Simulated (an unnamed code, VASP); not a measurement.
**Cross-check of TiGa between VASP and the unnamed code**

Aim: how closely do two programs agree when they are given the same cell, functional and k mesh? The cell is taken from a series of runs on this material, whose earlier steps may have relaxed, scaled, displaced or heated it; both programs get it as it stands.

Calculated with the unnamed code; plane waves, with VASP 6.6.1 beside it; PBEsol.

## 1. The starting structure

It takes space group P4/mmm (No. 123, tetragonal). Conventional cell: a = 2.773 Å, b = 2.773 Å, c = 3.928 Å, α = 90.00°, β = 90.00°, γ = 90.00°. Nearest to Ti lie 4 Ti at 2.77 Å and 8 Ga at 2.78 Å. Nearest to Ga lie 4 Ga at 2.77 Å and 8 Ti at 2.78 Å. Farther neighbours are not listed.

## 2. VASP: relaxation of cell and atoms, PBEsol

The relaxed volume is the usual yardstick between codes: in a stiff, nearly cubic crystal its relative difference is about their pressure difference at one cell divided by the bulk modulus.

Lines of VASP's logs that name or quote its potential files are left out.

Input file INCAR:

```
SYSTEM = TiGa
PREC = Accurate
ENCUT = 500
EDIFF = 1E-07
NELM = 120
ISMEAR = 1
SIGMA = 0.2
LREAL = .FALSE.
ALGO = Normal
GGA = PS
NBANDS = 18
LASPH = .TRUE.
LORBIT = 11
LWAVE = .FALSE.
LCHARG = .FALSE.
ISIF = 3
IBRION = 2
NSW = 80
EDIFFG = -0.005
GGA_COMPAT = .FALSE.
NELMIN = 4
```

Input file POSCAR:

```
TiGa
1.0
    2.7729960000      0.0000000000      0.0000000000
    0.0000000000      2.7729960000      0.0000000000
    0.0000000000      0.0000000000      3.9277920000
Ti Ga
1 1
Direct
    0.5000000000      0.5000000000      0.5000000000
    0.0000000000      0.0000000000      0.0000000000
```

Input file KPOINTS:

```
Automatic mesh
0
Gamma
10 10 8
0 0 0
```

The projector-augmented-wave data sets are Ti_sv and Ga_d (PBE family, release 64).

Started as:

```console
$ mpirun -np 1 vasp_std
```

Numbers of over 12 decimals in the logs are rounded to 6 here.

The log of the run:

```text
[banner, memory and clock lines left out]
running    1 mpi-ranks, on    1 nodes
 distrk:  each k-point on    1 cores,    1 groups
 distr:  one band on    1 cores,    1 groups

 POSCAR found type information on POSCAR TiGa
 POSCAR found :  2 types and       2 ions
|                                                                             |
|               ----> ADVICE to this user running VASP <----                  |
|                                                                             |
|     You enforced a specific xc type in the INCAR file but a different       |
|     [... a line on the potential file left out ...]
|     I HOPE YOU KNOW WHAT YOU ARE DOING!                                     |
|                                                                             |

 LDA part: xc-table for (Slater+PW92), standard interpolation
 POSCAR, INCAR and KPOINTS ok, starting setup
 FFT: planning ... GRIDC
 FFT: planning ... GRID_SOFT
 FFT: planning ... GRID
 WAVECAR not read
 entering main loop
       N       E                     dE             d eps       ncg     rms          rms(c)
DAV:   1     0.165264446027E+03    0.16526E+03   -0.13129E+04  4182   0.222E+03
DAV:   2     0.341116514114E+01   -0.16185E+03   -0.15934E+03  3868   0.416E+02
DAV:   3    -0.133310984023E+02   -0.16742E+02   -0.16508E+02  6378   0.112E+02
DAV:   4    -0.141695748143E+02   -0.83848E+00   -0.82291E+00  4500   0.194E+01
DAV:   5    -0.141985440790E+02   -0.28969E-01   -0.28961E-01  5478   0.322E+00    0.103E+01
DAV:   6    -0.128490473436E+02    0.13495E+01   -0.72399E+00  4130   0.241E+01    0.251E+00
DAV:   7    -0.127621555232E+02    0.86892E-01   -0.64387E-01  4578   0.872E+00    0.188E+00
DAV:   8    -0.127454322926E+02    0.16723E-01   -0.93249E-02  5164   0.273E+00    0.495E-01
DAV:   9    -0.127454860044E+02   -0.53712E-04   -0.11126E-02  4546   0.141E+00    0.168E-01
DAV:  10    -0.127457827154E+02   -0.29671E-03   -0.12786E-03  4950   0.325E-01    0.546E-02
DAV:  11    -0.127457418045E+02    0.40911E-04   -0.10313E-04  4536   0.909E-02    0.160E-02
DAV:  12    -0.127457436449E+02   -0.18404E-05   -0.94326E-06  4444   0.277E-02    0.291E-03
DAV:  13    -0.127457432233E+02    0.42156E-06   -0.16798E-06  5082   0.139E-02    0.174E-03
DAV:  14    -0.127457432601E+02   -0.36724E-07   -0.12042E-07  3218   0.371E-03
   1 F= -.12745743E+02 E0= -.12747133E+02  d E =-.127457E+02
 curvature:   0.00 expect dE= 0.000E+00 dE for cont linesearch  0.000E+00
 trial: gam= 0.00000 g(F)=  0.000E+00 g(S)=  0.854E-05 ort = 0.000E+00 (trialstep = 0.100E+01)
 search vector abs. value=  0.854E-05
 bond charge predicted
       N       E                     dE             d eps       ncg     rms          rms(c)
DAV:   1    -0.127459301675E+02   -0.18694E-03   -0.32123E-03  5872   0.831E-01    0.106E-01
DAV:   2    -0.127457679469E+02    0.16222E-03   -0.65072E-04  4850   0.310E-01    0.314E-02
DAV:   3    -0.127457483574E+02    0.19590E-04   -0.84969E-05  5538   0.849E-02    0.135E-02
DAV:   4    -0.127457450069E+02    0.33505E-05   -0.13354E-05  5576   0.269E-02    0.815E-03
DAV:   5    -0.127457450533E+02   -0.46390E-07   -0.35657E-06  5342   0.158E-02    0.329E-03
DAV:   6    -0.127457449766E+02    0.76708E-07   -0.56898E-07  4724   0.704E-03
   2 F= -.12745745E+02 E0= -.12747135E+02  d E =-.171649E-05
 trial-energy change:   -0.000002  1 .order   -0.000001   -0.000009    0.000006
 step:   0.6316(harm=  0.5746)  dis= 0.00000  next Energy=   -12.745746 (dE=-0.285E-05)
 bond charge predicted
       N       E                     dE             d eps       ncg     rms          rms(c)
DAV:   1    -0.127457708782E+02   -0.25825E-04   -0.43422E-04  5898   0.304E-01    0.392E-02
DAV:   2    -0.127457484462E+02    0.22432E-04   -0.88343E-05  4850   0.114E-01    0.116E-02
DAV:   3    -0.127457457493E+02    0.26970E-05   -0.11726E-05  5516   0.314E-02    0.496E-03
DAV:   4    -0.127457454639E+02    0.28540E-06   -0.17874E-06  5596   0.983E-03    0.300E-03
DAV:   5    -0.127457457509E+02   -0.28707E-06   -0.50062E-07  5034   0.589E-03    0.116E-03
DAV:   6    -0.127457458460E+02   -0.95097E-07   -0.64775E-08  2392   0.262E-03
   3 F= -.12745746E+02 E0= -.12747136E+02  d E =-.258597E-05
 curvature:  -0.28 expect dE=-0.158E-06 dE for cont linesearch -0.605E-09
 trial: gam= 0.04971 g(F)=  0.422E-64 g(S)=  0.560E-06 ort = 0.135E-06 (trialstep = 0.926E+00)
 search vector abs. value=  0.595E-06
 reached required accuracy - stopping structural energy minimisation
```

OUTCAR, selected parts (step 2):

```text
ion  position               nearest neighbor table
   1  0.500  0.500  0.500-   2 2.78   2 2.78   2 2.78   2 2.78   2 2.78   2 2.78   2 2.78   2 2.78

  LATTYP: Found a simple tetragonal cell.
 ALAT       =     2.7729960000
 C/A-ratio  =     1.4164434424

 Subroutine GETGRP returns: Found 16 space group operations
 (whereof 16 operations were pure point group operations)

The static configuration has the point symmetry D_4h.

 Found    105 irreducible k-points:

   k-points           NKPTS =    105   k-points in BZ     NKDIM =    105   number of bands    NBANDS=     18

   dimension x,y,z NGX =    20 NGY =   20 NGZ =   30
   dimension x,y,z NGXF=    40 NGYF=   40 NGZF=   60

   ENCUT  =  500.0 eV  36.75 Ry    6.06 a.u.   5.06  5.06  7.16*2*pi/ulx,y,z

   NELECT =      25.0000    total number of electrons

 k-points in reciprocal lattice and weights: Automatic mesh
   0.00000000  0.00000000  0.00000000       0.001
   0.10000000  0.00000000  0.00000000       0.005
   0.20000000  0.00000000  0.00000000       0.005
   0.30000000  0.00000000  0.00000000       0.005
   0.40000000  0.00000000  0.00000000       0.005
   0.50000000  0.00000000  0.00000000       0.003
   0.10000000  0.10000000  0.00000000       0.005
   0.20000000  0.10000000  0.00000000       0.010
   0.30000000  0.10000000  0.00000000       0.010
[...]
0.50000000  0.40000000  0.50000000       0.005
   0.50000000  0.50000000  0.50000000       0.001

 average (electrostatic) potential at core
       1 -71.7998       2 -61.2415

 E-fermi :   8.5556

 k-point     1 :       0.0000    0.0000    0.0000
  band No.  band energies     occupation
    ...
      9      -5.8630      2.00000
     10      -1.8892      2.00000
     11       6.8143      2.00000
     12       7.6284      2.00000
     13       8.0859      2.00444
     14      10.8401     -0.00000
     15      10.8401     -0.00000
     16      11.9268     -0.00000
     17      15.4334      0.00000
     18      16.7146      0.00000

 k-point     2 :       0.1000    0.0000    0.0000
  band No.  band energies     occupation
    ...
      9      -5.8756      2.00000
     10      -1.6838      2.00000
     11       6.9660      2.00000
     12       7.7096      2.00000
     13       7.8813      2.00002
     14      10.8622     -0.00000
     15      11.1399     -0.00000
     16      11.7066     -0.00000
     17      14.8237      0.00000
     18      15.7408      0.00000

 k-point     3 :       0.2000    0.0000    0.0000
  band No.  band energies     occupation
    ...
      9      -5.9002      2.00000
     10      -1.0706      2.00000
     11       7.3149      2.00000
     12       7.4302      2.00000
     13       7.7705      2.00000
     14      10.9210     -0.00000
     15      11.2053     -0.00000
     16      11.9215     -0.00000
     17      12.7391      0.00000
     18      15.5540      0.00000

  Total       -0.0027032     -0.0027032      0.0029337      0.0000000     -0.0000000      0.0000000
  in kB       -0.1433320     -0.1433320      0.1555536      0.0000000     -0.0000000      0.0000000
  external PRESSURE =      -0.0437035 kB  Pullay stress =       0.0000000 kB

  energy-cutoff  :      500.00
  volume of cell :       30.22
      direct lattice vectors                 reciprocal lattice vectors
     2.773310038  0.000000000 -0.000000000     0.360579952  0.000000000  0.000000000
     0.000000000  2.773310038 -0.000000000     0.000000000  0.360579952  0.000000000
     0.000000000 -0.000000000  3.928726215     0.000000000  0.000000000  0.254535426

 POSITION                                       TOTAL-FORCE (eV/Angst)
 -----------------------------------------------------------------------------------
      1.38666      1.38666      1.96436         0.000000     -0.000000      0.000000
      0.00000      0.00000      0.00000         0.000000      0.000000      0.000000
 -----------------------------------------------------------------------------------
    total drift:                               -0.000000      0.000000      0.000000

  FREE ENERGIE OF THE ION-ELECTRON SYSTEM (eV)
  ---------------------------------------------------
  free  energy   TOTEN  =       -12.7457458460 eV

  energy  without entropy=      -12.7499161246  energy(sigma->0) =      -12.74713594

 reached required accuracy - stopping structural energy minimisation

 total charge
# of ion       s       p       d       tot
------------------------------------------
    1        2.195   6.125   2.009  10.330
    2        0.897   0.932   9.969  11.798
--------------------------------------------------
tot          3.093   7.057  11.978  22.128

[... 3 further parts left out ...]
```

CONTCAR:

```
TiGa
   1.00000000000000
     2.7733100377191215    0.0000000000000000   -0.0000000000000000
     0.0000000000000000    2.7733100377191215   -0.0000000000000000
     0.0000000000000000   -0.0000000000000000    3.9287262147816695
  Ti              Ga
     1     1
Direct
     0.5000000000000000    0.5000000000000000    0.5000000000000000
     0.0000000000000000    0.0000000000000000    0.0000000000000000
```

The run keeps the 16 symmetry operations of its start, so it cannot find a distortion of lower symmetry.

## 3. The unnamed code: relaxation of cell and atoms, PBEsol

The unnamed code runs on its PAW soft_1 files.

The same cell, functional, mesh and smearing now go to the unnamed code, which takes its cutoff from its data sets.

Input file input.yaml:

```yaml
crystal:
  lattice:
    - [2.7729961639, 0.0, 0.0]
    - [0.0, 2.7729961639, 0.0]
    - [0.0, 0.0, 3.9277915857]
  atoms:
    - { symbol: Ti, position: [0.5, 0.5, 0.5] }
    - { symbol: Ga, position: [0.0, 0.0, 0.0] }
kpoints:
  mp_grid: { grid: [10, 10, 8] }
hamiltonian:
  xc: pbesol
  pseudopotentials: { kind: paw, paw: { folder: soft_1 }, xc_functional: pbe }
scf:
  occupations: { method: methfessel_paxton, width: 0.2 }
output:
  forces: true
  stress: true
  eigenvalues: true
relax:
  adjacent_minimum: "off"
  f_tol: 0.001
  max_steps: 60
  cell: { stress_tol: 0.01 }
```

Started as:

```console
$ dft run input.yaml --threads 4 --pin off --max-ram 12288MiB --backend cpu --events-out ev --progress --plain --runs-dir out
```

The log of the run:

```text
Engine: dft, aarch64-unknown-linux-gnu
Pseudopotentials: kind: paw
Pseudopotential: Ti, paw, valence charge 12, recommended cutoff 420 eV (normal), soft_1/Ti.paw
Pseudopotential: Ga, paw, valence charge 13, recommended cutoff 420 eV (normal), soft_1/Ga.paw
Functional definition: PBEsol
  exchange = pbesol_x
  correlation = pbesol_c
Crystal: 2 atoms, lattice volume = 30.203 Å³
Basis set: ecut = 420 eV, 593 PW (Γ), exchange–correlation on 40×40×54 points (8 copies of the dense FFT grid, shifted against one another)
Bands: 17, of which v1, the nominal top of the filled ones, is band 13 counted from 1 (12 counted from 0)
Symmetry: 16 space group operations
Space group: P4/mmm (ITA 123), of the structure as read, at distance tolerance 3.1e-5 Å
k-points: 105 of 800
Non-local potential: Ti, projectors of the file, l = 0: 3, l = 1: 2, l = 2: 3, l = 3: 1
Non-local potential: Ga, projectors of the file, l = 0: 2, l = 1: 2, l = 2: 3, l = 3: 1
PAW form: soft (Blöchl's): semilocal exchange-correlation on the pseudo side does not see the compensation charge
PAW frozen core: Ti, regenerated for the run's functional, and the local potential with it (the file was generated under x = pbe(κ = 0.804, μ = 0.219515), c = pbe(β = 0.066725))
PAW frozen core: Ga, regenerated for the run's functional, and the local potential with it (the file was generated under x = pbe(κ = 0.804, μ = 0.219515), c = pbe(β = 0.066725))
PAW one-centre angular grid: Ti, 590 points (default); XC on 64 Gauss nodes
PAW one-centre angular grid: Ga, 590 points (default); XC on 64 Gauss nodes
Initial density: superposition of atomic densities (chi_scale 0.1, normalization cell, long waves kept (reshape's long-wave potential 0.00 eV rms))
Initial wavefunctions: pseudopotential atomic-orbital guess
Functional: x = pbesol(κ = 0.804, μ = 0.123457), c = pbesol(β = 0.046)
SCF iter   1: F=—  HF=-6218.640141 eV  |F-HF|=—  |Δ(HF+E_count)|=         —  Δρ=5.41e-2  dr2=1.44e0  ethr=3.10e-3  ⟨swp⟩=4.3  Hψ=7175  notcnv=0
preconditioner: auto → none  [metal: Δε(μ)=0.064 eV  Ē_g=10.938 eV  σ=0.200 eV  W_gap=0.26  n_scr=6 (ndim 8)  ℏωp=27.9 eV  f_vac=0.000  D(μ)=1.02/eV (n_scr^D=6)  sad-step TF]
SCF iter   2: F=—  HF=-6218.337899 eV  |F-HF|=—  |Δ(HF+E_count)|=   3.02e-1  S|Δr|=    0.00e0  Δρ=3.39e-2  dr2=5.90e-1  ethr=3.10e-3  ⟨swp⟩=2.0  Hψ=3981  notcnv=0  defer=9
SCF iter   3: F=—  HF=-6218.162502 eV  |F-HF|=—  |Δ(HF+E_count)|=   1.75e-1  S|Δr|=    0.00e0  Δρ=9.01e-3  dr2=1.82e-2  ethr=2.36e-3  ⟨swp⟩=2.7  Hψ=3076  notcnv=0  defer=8
SCF iter   4: F=—  HF=-6218.165232 eV  |F-HF|=—  |Δ(HF+E_count)|=   2.73e-3  S|Δr|=    0.00e0  Δρ=3.90e-3  dr2=1.22e-3  ethr=7.30e-5  ⟨swp⟩=2.0  Hψ=3413  notcnv=0  defer=6
SCF iter   5: F=—  HF=-6218.168208 eV  |F-HF|=—  |Δ(HF+E_count)|=   2.98e-3  S|Δr|=    0.00e0  Δρ=4.95e-4  dr2=5.20e-5  ethr=4.89e-6  ⟨swp⟩=2.0  Hψ=2661  notcnv=0  defer=6
SCF iter   6: F=—  HF=-6218.168182 eV  |F-HF|=—  |Δ(HF+E_count)|=   2.64e-5  S|Δr|=    0.00e0  Δρ=1.14e-4  dr2=2.69e-6  ethr=2.08e-7  ⟨swp⟩=2.3  Hψ=3007  notcnv=0  defer=6
SCF iter   7: F=-6218.168156 eV  HF=-6218.168156 eV  |F-HF|=6.51e-8  |Δ(HF+E_count)|=   2.56e-5  S|Δr|=    0.00e0  Δρ=1.67e-5  dr2=5.48e-8  ethr=4.00e-10  ⟨swp⟩=3.5  Hψ=7741  notcnv=0
SCF 1 converged in 7 iterations: F = -6218.168156 eV  dr2 = 5.48e-8
  greatest PAW one-centre occupation: 0.998 electrons in one spin orbital (limit 2), on the Ti atom at site 0 (counted from 0), in its partial waves of l = 0
relax step   1: F+E_penalty+E_count = -6218.16815626 eV  Δ(F+E_penalty+E_count) = +0.000e0 eV  max|allowed force component| = 4.955e-30 eV/Å  Δτ_max = 0.0000 Å  P = -0.017 GPa  Ω = 30.203 Å³  (7 SCF iters, dr2 threshold 1.00e-7 eV, accepted)
[...]
relax step   2: F+E_penalty+E_count = -6218.16815794 eV  Δ(F+E_penalty+E_count) = -1.684e-6 eV  max|allowed force component| = 2.564e-29 eV/Å  Δτ_max = 0.0000 Å  P = +0.006 GPa  Ω = 30.198 Å³  energy of the carried Pulay correction = +1.454e-6 eV  (4 SCF iters, dr2 threshold 7.89e-10 eV, accepted)
[...]
relax step   3: F+E_penalty+E_count = -6218.16815568 eV  Δ(F+E_penalty+E_count) = +2.260e-6 eV  max|allowed force component| = 2.564e-29 eV/Å  Δτ_max = 0.0000 Å  P = +0.006 GPa  Ω = 30.198 Å³  stress off target by 6.20e-3 GPa  SCF on the basis re-selected at this cell (its energy is not comparable with the rows above)  (4 SCF iters)
basis re-selected at this cell: Δ(F+E_penalty+E_count) = +2.260e-6 eV, ΔP = +0.000 GPa vs the last step (what re-selecting the basis moved, of the pressure what is left beyond the Pulay correction that the steps carried, after the strain that the cell walked since its last selection, with what the two solves' SCF thresholds leave and, on support functions, any second-order correction that the steps lacked; it is no m [...]
SCF converged after 4 iterations
Stability not checked: this state was not tested for a lower state beside it, because cold or Methfessel-Paxton smearing, or corrected tetrahedra, fill the levels in a way that the test cannot read (fill_not_monotonic; see scf.lower_state_search)
Free energy (F): -6218.168156 eV
Harris-Foulkes:  -6218.168156 eV  (|F-HF|=0.00e0)
Internal energy: -6218.172339 eV  (E = F + TS)
E sigma→0 (E₀):  -6218.169201 eV
Entropy (-TS):   0.004183 eV (2.092 meV/atom)
Fermi energy:    13.988115 eV
--- Per-component energies (eV) ---
  E_band       = -127.799103
  E_kinetic    = 396.064354
  E_local      = -1899.624681  (includes V_loc(G=0)·N_el)
  E_nonlocal   = -30.059829
  E_hartree    = 1094.151946
  E_xc         = -180.090020
  E_vxc        = -203.683430  (∫ρ·V_xc dr)
  E_paw        = -2968.305087  (= ΣΔE_a)
  E_vpaw       = -578.799131  (= ΣTr[D̂ρ^β])
  E_aug_tail   = -0.000259  (compensation charges beyond the density's cutoff)
  E_ewald      = -2631.311126
  E_core_change = 1.002364  (= ΣΔE_core)
  E_smearing   = 0.004183  (= −TS)
  E_closure    = -0.000000  (closes the sum)
  Σ components = -6218.168156   (vs F -6218.168156, Δ=0.00e0)
--- Forces (eV/Å), atoms counted from 1 ---
  atom   1  Ti     0.00000000    -0.00000000     0.00000000
  atom   2  Ga     0.00000000     0.00000000     0.00000000
  max |Σ_I F_I| component: 4.97e-29 eV/Å
--- Stress (GPa, compression-positive) ---
        0.006078       0.000000       0.000000
        0.000000       0.006078       0.000000
        0.000000       0.000000       0.006195
  P = ⅓ Tr σ = 0.0061 GPa (0.061 kbar)
--- Band table (eV; the first three rows and the last of 105) ---
  k-point 0: bands = [... 9 lower, 3.5429, 12.2465, 13.0564, 13.5138, 16.2832, 16.2832, 17.3693, 20.8829]
  k-point 1: bands = [... 9 lower, 3.6940, 11.4530, 13.0640, 13.8933, 16.1765, 16.1765, 17.3690, 21.5609]
  k-point 2: bands = [... 9 lower, 4.1167, 10.1102, 13.0828, 14.2831, 15.9437, 15.9437, 17.3683, 23.2569]
  k-point 104: bands = [... 9 lower, 10.9888, 11.1766, 11.1766, 13.7112, 16.1703, 18.3975, 18.4531, 19.1742]
--- Relaxed structure (2 steps of the walk, 2 accepted, 1 SCFs on fresh bases) ---
  F+E_penalty+E_count = -6218.16815568 eV   max|allowed force component| = 2.564e-29 eV/Å   (the final SCF, on the basis selected at the relaxed cell)
  cell:  # Å, volume = 30.1975 Å³
    - [2.772817, 0, 0.0]
    - [0, 2.772817, 0.0]
    - [0.0, 0.0, 3.927614]
  atoms:
    - { symbol: Ti, position: [0.500000, 0.500000, 0.5] }
    - { symbol: Ga, position: [0.0, 0.0, 0.0] }
```

Run time: 2.4 s. Hardware: 4 threads of Arm Neoverse V2, shared host; peak memory 0.44 GiB.

Reading the cycles: dr2 is the Hartree energy of the density residual (eV), the measure of convergence; HF is the Harris–Foulkes estimate of the energy, which meets the free energy F at convergence.

## 4. Side by side

Known differences besides the potentials themselves: the cutoff is 420 eV in the unnamed code and 500 eV in VASP; the unnamed code makes its cores anew for this functional, VASP keeps those of its PBE data sets; the unnamed code adds a Pulay correction to the stress that steers its cell, VASP none. Total energies have different zeros and are not compared.

Compared:

| quantity | unnamed code | VASP | difference |
| --- | --- | --- | --- |
| volume (Å³) | 30.20 | 30.22 | -0.06 % |
| edge a after relaxation, in the typed setting (Å) | 2.773 | 2.773 | -0.02 % |
| edge c after relaxation, in the typed setting (Å) | 3.928 | 3.929 | -0.03 % |

## 5. Outcome

```
difference in volume (relaxation of cell and atoms, PBEsol) : -0.064 %
```

In words: The difference in volume is -0.064 % (relaxation of cell and atoms, PBEsol), within the 1.2 % picked in this series as the mark of a large difference, as far as the stopping tolerances let one tell. How closely two codes agree says nothing of how well the functional describes the real material.

[Lines on the potential files, build, host, timing and source positions are cut from VASP's logs without a mark.]

[Logs are printed without paths, hosts, clocks, repeated set-up lines and the standing remarks that a program may print on its own settings, such as how far it seeks lower states.]

[Hosts, paths, dates, database ids (printed as entryN), source tags and the programs' standing remarks are cut or masked in the printed files.]

[VASP runs that did not converge can be left out without a line of their own.]
